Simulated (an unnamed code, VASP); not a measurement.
## Cross-check of B2O3 (glassy B2O3) between VASP and the unnamed code

Wanted: the spread between two codes on one cell, functional and k mesh. Of the first pair: The structure shown is the start of the unnamed-code relaxation below; VASP solves that cell, so the two are compared at the walk's first step.

Main program and level: unnamed code; plane waves, with VASP 6.6.1 beside it; PBE.

## (1) Set-up

The cell holds 150 atoms: 60 B and 90 O. Cell: a = 12.017 Å, b = 12.017 Å, c = 12.017 Å, α = 90.0°, β = 90.0°, γ = 90.0°. As first built, before any earlier steps moved the atoms or strained the cell (in the runner's words): 150 atoms (60 B, 90 O) placed at random at 1.93 g/cm^3, melted at 3000 K for 20 ps at fixed volume with the Buckingham and Coulomb pair potential of Guillot and Sator (Geochim. Cosmochim. Acta 71, 1249 (2007)) with the boron terms of Wang et al. (J. Non-Cryst. Solids 498, 294 (2018)). Quenched from 3000 K to 300 K at 100 K/ps and fixed volume, held 10 ps at zero pressure.

## (2) the unnamed code: relaxation, PBE

The unnamed code runs on its default PAW (the set named soft_2) files.

The two programs are compared at the cell with which this relaxation starts, whose forces are those of its first step.

Contents of input.yaml:

```yaml
crystal:
  lattice:
    - [12.01747, 0.0, 0.0]
    - [0.0, 12.01747, 0.0]
    - [0.0, 0.0, 12.01747]
  atoms:
    - { symbol: B, position: [0.3734, 0.32317, 0.60184] }
    - { symbol: B, position: [0.33736, 0.66179, 0.98885] }
    - { symbol: B, position: [0.49897, 0.92791, 0.58015] }
    - { symbol: B, position: [0.45857, 0.99085, 0.08161] }
    - { symbol: B, position: [0.29196, 0.66668, 0.58087] }
    - { symbol: B, position: [0.28414, 0.87929, 0.98097] }
    - { symbol: B, position: [0.92846, 0.53191, 0.91441] }
    - { symbol: B, position: [0.94322, 0.57005, 0.48006] }
    - { symbol: B, position: [0.23122, 0.63507, 0.33129] }
    - { symbol: B, position: [0.92256, 0.03986, 0.18596] }
    - { symbol: B, position: [0.00094, 0.9232, 0.69812] }
    - { symbol: B, position: [0.93181, 0.11639, 0.7495] }
    - { symbol: B, position: [0.62748, 0.07566, 0.94869] }
    - { symbol: B, position: [0.71306, 0.42346, 0.35654] }
    - { symbol: B, position: [0.71498, 0.59586, 0.96785] }
    - { symbol: B, position: [0.70507, 0.76404, 0.47291] }
    - { symbol: B, position: [0.04832, 0.51632, 0.1023] }
    - { symbol: B, position: [0.7137, 0.80454, 0.04784] }
    - { symbol: B, position: [0.91027, 0.33105, 0.28525] }
    - { symbol: B, position: [0.79478, 0.43233, 0.55949] }
    - { symbol: B, position: [0.72855, 0.14918, 0.12532] }
    - { symbol: B, position: [0.77801, 0.79207, 0.2562] }
    - { symbol: B, position: [0.16494, 0.14351, 0.075] }
    - { symbol: B, position: [0.44802, 0.32189, 0.93209] }
    - { symbol: B, position: [0.5529, 0.1825, 0.2693] }
    - { symbol: B, position: [0.01743, 0.77919, 0.8987] }
    - { symbol: B, position: [0.75382, 0.23496, 0.64106] }
    - { symbol: B, position: [0.57889, 0.12549, 0.73495] }
    - { symbol: B, position: [0.41227, 0.93652, 0.28239] }
    - { symbol: B, position: [0.34175, 0.25319, 0.2902] }
[... 114 atom lines left out ...]
    - { symbol: O, position: [0.20693, 0.07245, 0.15457] }
    - { symbol: O, position: [0.99251, 0.57943, 0.18095] }
    - { symbol: O, position: [0.12971, 0.22308, 0.47995] }
    - { symbol: O, position: [0.7313, 0.83635, 0.15857] }
    - { symbol: O, position: [0.57214, 0.97618, 0.50562] }
    - { symbol: O, position: [0.29908, 0.18926, 0.3774] }
kpoints:
  mp_grid: { grid: [1, 1, 1] }
hamiltonian:
  xc: pbe
scf:
  occupations: { method: fixed }
output:
  forces: true
relax:
  f_tol: 0.05
  max_steps: 150
  cell: {}
```

Command:

```bash
$ dft run input.yaml --threads 4 --pin off --max-ram 8192MiB --backend cpu --events-out ev --progress --plain --runs-dir out
```

Numbers of over 12 decimals in the logs are rounded to 6 here.

Log:

```text
Engine: dft, x86_64-unknown-linux-gnu
Pseudopotentials: kind: paw
Pseudopotential: B, paw, valence charge 3, recommended cutoff 420 eV (normal), B.paw
Pseudopotential: O, paw, valence charge 6, recommended cutoff 420 eV (normal), O.paw
Functional definition: PBE
  parameter kappa = 0.804
  parameter beta = 0.066725
  exchange = pbe_x(kappa = kappa, mu = beta*pi^2/3)
  correlation = pbe_c(beta = beta)
Crystal: 150 atoms, lattice volume = 1735.558 Å³
Basis set: ecut = 420 eV, 33881 PW (Γ), exchange–correlation on 162×162×162 points (8 copies of the dense FFT grid, shifted against one another)
Bands: 510, of which v1, the nominal top of the filled ones, is band 360 counted from 1 (359 counted from 0)
Symmetry: 1 space group operations
Space group: P1 (ITA 1), of the structure as read, at distance tolerance 1.2e-4 Å
k-points: 1
Non-local potential: B, projectors of the file, l = 0: 2, l = 1: 2, l = 2: 1
Non-local potential: O, projectors of the file, l = 0: 2, l = 1: 2, l = 2: 1
PAW form: soft (Blöchl's): semilocal exchange-correlation on the pseudo side does not see the compensation charge
PAW one-centre angular grid: B, 110 points (default); XC on 64 Gauss nodes
PAW one-centre angular grid: O, 110 points (default); XC on 64 Gauss nodes
Initial density: superposition of atomic densities (neutral atoms: chi_scale 0, normalization atom), corrected by the library's trained network
Initial wavefunctions: pseudopotential atomic-orbital guess
Functional: x = pbe(κ = 0.804, μ = 0.219515), c = pbe(β = 0.066725)
SCF iter   1: F=—  HF=-60531.761244 eV  |F-HF|=—  |Δ(HF+E_count)|=         —  Δρ=4.36e-3  dr2=2.71e-1  ethr=1.77e-3  ⟨swp⟩=6.0  Hψ=1643  notcnv=0  defer=147
preconditioner: auto → Resta (q_TF=auto, 2.356 Å⁻¹)  ε∞=3.0  [insulator: Δε(μ)=4.665 eV  Ē_g=16.763 eV  n_scr=388 (ndim 8)  ℏωp=23.9 eV  f_vac=0.174  ε∞_Penn≈3.0]
SCF iter   2: F=—  HF=-60531.763571 eV  |F-HF|=—  |Δ(HF+E_count)|=   2.33e-3  Δρ=2.03e-3  dr2=4.19e-2  ethr=3.76e-5  ⟨swp⟩=3.0  Hψ=792  notcnv=0  defer=148
SCF iter   3: F=—  HF=-60531.772957 eV  |F-HF|=—  |Δ(HF+E_count)|=   9.39e-3  Δρ=8.29e-4  dr2=1.14e-2  ethr=5.83e-6  ⟨swp⟩=3.0  Hψ=606  notcnv=0  defer=110
automatic band count: iteration 3 solves 472 bands in place of 510: the levels show a gap, and the empty bands left out lie too high to hold charge; the band table lists the bands solved (type scf.n_extra_bands for more)
SCF iter   4: F=—  HF=-60531.774520 eV  |F-HF|=—  |Δ(HF+E_count)|=   1.56e-3  Δρ=1.70e-4  dr2=5.22e-4  ethr=1.58e-6  ⟨swp⟩=3.0  Hψ=639  notcnv=0  defer=110
SCF iter   5: F=—  HF=-60531.774656 eV  |F-HF|=—  |Δ(HF+E_count)|=   1.36e-4  Δρ=1.10e-4  dr2=1.66e-4  ethr=7.25e-8  ⟨swp⟩=2.0  Hψ=725  notcnv=0  defer=110
SCF iter   6: F=—  HF=-60531.774663 eV  |F-HF|=—  |Δ(HF+E_count)|=   7.61e-6  Δρ=3.04e-5  dr2=1.60e-5  ethr=2.31e-8  ⟨swp⟩=2.0  Hψ=688  notcnv=0  defer=110
SCF iter   7: F=—  HF=-60531.779292 eV  |F-HF|=—  |Δ(HF+E_count)|=   4.63e-3  Δρ=8.34e-6  dr2=1.34e-6  ethr=2.23e-9  ⟨swp⟩=2.0  Hψ=769  notcnv=0  defer=110
SCF iter   8: F=—  HF=-60531.779292 eV  |F-HF|=—  |Δ(HF+E_count)|=   8.19e-7  Δρ=6.12e-6  dr2=5.04e-7  ethr=1.86e-10  ⟨swp⟩=2.0  Hψ=725  notcnv=0  defer=110
SCF iter   9: F=-60531.779292 eV  HF=-60531.779292 eV  |F-HF|=5.45e-9  |Δ(HF+E_count)|=   7.70e-8  Δρ=1.40e-6  dr2=3.11e-8  ethr=1.39e-11  ⟨swp⟩=2.0  Hψ=1484  notcnv=0
SCF 1 converged in 9 iterations: F = -60531.779292 eV  dr2 = 3.11e-8
  greatest PAW one-centre occupation: 0.861 electrons in one spin orbital (limit 2), on the O atom at site 106 (counted from 0), in its partial waves of l = 0
relax step   1: F+E_penalty+E_count = -60531.77929230 eV  Δ(F+E_penalty+E_count) = +0.000e0 eV  max|allowed force component| = 2.951e0 eV/Å  Δτ_max = 0.0000 Å  P = -10.015 GPa  Ω = 1735.558 Å³  (9 SCF iters, dr2 threshold 1.00e-7 eV, accepted)
Crystal: 150 atoms, lattice volume = 1694.956 Å³
Basis set: ecut = 420 eV, 33111 PW (Γ), exchange–correlation on 162×162×162 points (8 copies of the dense FFT grid, shifted against one another)
Initial density: handed on by an earlier stage of this run
Initial wavefunctions: those handed on with the density
iter 1 solved again at ethr=2.97e-4 eV; its pass at ethr=3.10e-3 eV (dr2=2.14e0 eV) is discarded
SCF iter   1: F=—  HF=-60541.374833 eV  |F-HF|=—  |Δ(HF+E_count)|=         —  Δρ=1.52e-2  dr2=2.15e0  ethr=2.97e-4  ⟨swp⟩=1.0  Hψ=1893  notcnv=0  defer=108
automatic band count: iteration 1 solves 472 bands in place of 510: the levels show a gap, and the empty bands left out lie too high to hold charge; the band table lists the bands solved (type scf.n_extra_bands for more)
preconditioner: auto → Resta (q_TF=auto, 2.365 Å⁻¹)  ε∞=3.3  [insulator: Δε(μ)=5.128 eV  Ē_g=16.039 eV  n_scr=380 (ndim 8)  ℏωp=24.2 eV  f_vac=0.165  ε∞_Penn≈3.3]
[...]
- { symbol: B, position: [0.147965, 0.821366, 0.414301] }
    - { symbol: B, position: [0.432748, 0.523452, 0.046922] }
    - { symbol: B, position: [0.753008, 0.827725, 0.884971] }
    - { symbol: B, position: [0.291129, 0.962184, 0.488801] }
    - { symbol: B, position: [0.087890, 0.322886, 0.421200] }
    - { symbol: B, position: [0.551248, 0.523795, 0.227632] }
    - { symbol: B, position: [0.210854, 0.455270, 0.530304] }
    - { symbol: B, position: [0.489653, 0.488013, 0.678356] }
    - { symbol: B, position: [0.114837, 0.277747, 0.809553] }
    - { symbol: B, position: [0.493394, 0.644376, 0.555282] }
    - { symbol: B, position: [0.618056, 0.035361, 0.405823] }
    - { symbol: B, position: [0.270196, 0.252038, 0.948265] }
    - { symbol: B, position: [0.045607, 0.479492, 0.818570] }
    - { symbol: B, position: [0.826450, 0.096271, 0.465346] }
    - { symbol: B, position: [0.228776, 0.156807, 0.436366] }
    - { symbol: B, position: [0.200207, 0.977833, 0.741502] }
    - { symbol: B, position: [0.863506, 0.254445, 0.919067] }
    - { symbol: O, position: [0.493062, 0.792353, 0.208151] }
    - { symbol: O, position: [0.874205, 0.202877, 0.822123] }
    - { symbol: O, position: [0.518892, 0.536351, 0.583979] }
    - { symbol: O, position: [0.667056, 0.494167, 0.977328] }
    - { symbol: O, position: [0.299179, 0.382992, 0.555088] }
    - { symbol: O, position: [0.387999, 0.628780, 0.035214] }
    - { symbol: O, position: [0.250811, 0.860107, 0.459509] }
    - { symbol: O, position: [0.112324, 0.422115, 0.470907] }
    - { symbol: O, position: [0.137857, 0.902136, 0.095579] }
    - { symbol: O, position: [0.547258, 0.892448, 0.654830] }
    - { symbol: O, position: [0.876954, 0.691801, 0.257714] }
    - { symbol: O, position: [0.961363, 0.521428, 0.885718] }
    - { symbol: O, position: [0.493732, 0.939409, 0.091751] }
    - { symbol: O, position: [0.201258, 0.908703, 0.829164] }
    - { symbol: O, position: [0.342741, 0.721886, 0.310341] }
    - { symbol: O, position: [0.491162, 0.546974, 0.773316] }
    - { symbol: O, position: [0.519547, 0.615636, 0.282940] }
    - { symbol: O, position: [0.754106, 0.780352, 0.552926] }
    - { symbol: O, position: [0.829898, 0.177074, 0.543129] }
    - { symbol: O, position: [0.784882, 0.338678, 0.933433] }
    - { symbol: O, position: [0.856444, 0.562255, 1.043221] }
    - { symbol: O, position: [0.682232, 0.663469, 0.063966] }
    - { symbol: O, position: [0.897844, 0.309529, 0.169759] }
    - { symbol: O, position: [0.653802, 0.184555, 0.644797] }
[...]
- { symbol: O, position: [0.918997, 0.876868, 0.627769] }
    - { symbol: O, position: [0.962505, -0.032386, 0.264555] }
    - { symbol: O, position: [0.231104, 0.073756, 0.146016] }
    - { symbol: O, position: [1.019483, 0.550418, 0.241174] }
    - { symbol: O, position: [0.136680, 0.225913, 0.454440] }
    - { symbol: O, position: [0.737266, 0.810310, 0.183654] }
    - { symbol: O, position: [0.598041, 0.960395, 0.485327] }
    - { symbol: O, position: [0.326176, 0.181688, 0.378560] }
```

Run time: 3 min. Hardware: 4 threads of AMD EPYC 9R45 (Zen 5), shared host; peak memory 2.4 GiB.

Reading the cycles: dr2 is the Hartree energy of the density residual (eV), the measure of convergence; HF is the Harris–Foulkes estimate of the energy, which meets the free energy F at convergence.

## (3) VASP: single point, PBE, start cell, pair 1

The same cell, functional and mesh now go to VASP, with its own data sets.

Lines of VASP's logs that name or quote its potential files are left out.

Contents of INCAR:

```
SYSTEM = B2O3
PREC = Accurate
ENCUT = 520
EDIFF = 1E-06
NELM = 120
ISMEAR = 0
SIGMA = 0.01
LREAL = Auto
ALGO = Normal
GGA = PE
NBANDS = 465
LORBIT = 11
LWAVE = .FALSE.
LCHARG = .FALSE.
ISIF = 2
LASPH = .TRUE.
GGA_COMPAT = .FALSE.
EFERMI = MIDGAP
```

Contents of POSCAR:

```
B2O3
1.0
   12.0174700000      0.0000000000      0.0000000000
    0.0000000000     12.0174700000      0.0000000000
    0.0000000000      0.0000000000     12.0174700000
B O
60 90
Direct
    0.3733980613      0.3231711833      0.6018404872
    0.3373588617      0.6617865491      0.9888520629
    0.4989735776      0.9279074547      0.5801470692
    0.4585740593      0.9908491554      0.0816061950
    0.2919582907      0.6666794259      0.5808710153
    0.2841363448      0.8792865720      0.9809718685
    0.9284566552      0.5319089625      0.9144104375
    0.9432184977      0.5700534305      0.4800594468
    0.2312217131      0.6350671148      0.3312926931
    0.9225569109      0.0398586391      0.1859626028
    0.0009402977      0.9231976448      0.6981169913
    0.9318101065      0.1163888905      0.7495005188
    0.6274781630      0.0756565234      0.9486938599
    0.7130619007      0.4234585150      0.3565392716
    0.7149841023      0.5958575307      0.9678493061
    0.7050735305      0.7640376885      0.4729115196
    0.0483213189      0.5163233193      0.1023010667
    0.7137026346      0.8045370615      0.0478386882
    0.9102664704      0.3310513777      0.2852513882
    0.7947762715      0.4323289345      0.5594938036
    0.7285476893      0.1491828147      0.1253175585
    0.7780090152      0.7920718754      0.2562020126
    0.1649432035      0.1435077433      0.0749991471
    0.4480227535      0.3218897156      0.9320930279
    0.5529033981      0.1825009757      0.2692996113
    0.0174329539      0.7791906283      0.8986999760
    0.7538192315      0.2349579404      0.6410583925
    0.5788905652      0.1254923041      0.7349467068
    0.4122664754      0.9365199164      0.2823888888
    0.3417524654      0.2531897313      0.2902025135
[... 114 atom lines left out ...]
    0.2069320747      0.0724528541      0.1545666434
    0.9925133992      0.5794314444      0.1809532289
    0.1297111622      0.2230835608      0.4799512709
    0.7313020128      0.8363490818      0.1585691497
    0.5721420565      0.9761788463      0.5056222316
    0.2990812542      0.1892578055      0.3774005677
```

Contents of KPOINTS:

```
Automatic mesh
0
Gamma
1 1 1
0 0 0
```

Potentials, in the order of the species: B and O (PBE family, release 64).

Command:

```bash
$ export OMP_NUM_THREADS=3
$ mpirun -np 1 vasp_gam
```

Log:

```text
[banner, memory and clock lines left out]
running    1 mpi-ranks, on    1 nodes
[...]
Offloading initialized ...    1 GPUs detected
[...]
LDA part: xc-table for (Slater+PW92), standard interpolation
 POSCAR, INCAR and KPOINTS ok, starting setup
[...]
entering main loop
       N       E                     dE             d eps       ncg     rms          rms(c)
DAV:   1     0.668754125332E+04    0.66875E+04   -0.43576E+05   946   0.153E+03
DAV:   2    -0.700612530641E+03   -0.73882E+04   -0.70845E+04  1147   0.392E+02
DAV:   3    -0.127958151910E+04   -0.57897E+03   -0.57308E+03  1076   0.115E+02
DAV:   4    -0.129116692193E+04   -0.11585E+02   -0.11529E+02  1084   0.174E+01
[...]
DAV:  16    -0.118100417589E+04    0.11918E-05   -0.10888E-04  1084   0.263E-02    0.154E-02
DAV:  17    -0.118100417166E+04    0.42275E-05   -0.20646E-05  1068   0.123E-02    0.640E-03
DAV:  18    -0.118100417116E+04    0.50224E-06   -0.36419E-06   924   0.625E-03
   1 F= -.11810042E+04 E0= -.11810042E+04  d E =0.000000E+00
```

From OUTCAR (step 3):

```text
  FREE ENERGIE OF THE ION-ELECTRON SYSTEM (eV)
  ---------------------------------------------------
  free  energy   TOTEN  =     -1181.0041711609 eV

  energy  without entropy=    -1181.0041711609  energy(sigma->0) =    -1181.00417116
```

The run ends at a pressure of -9.94 GPa, with forces up to 4.1 eV/Å.

(Part 1 of 2 ends here.)

[Lines on the potential files, build, host, timing and source positions are cut from VASP's logs without a mark.]

[Logs are printed without paths, hosts, clocks, repeated set-up lines and the standing remarks that a program may print on its own settings, such as how far it seeks lower states.]

[Hosts, paths, dates, database ids (printed as entryN), source tags and the programs' standing remarks are cut or masked in the printed files.]

[VASP runs that did not converge can be left out without a line of their own.]
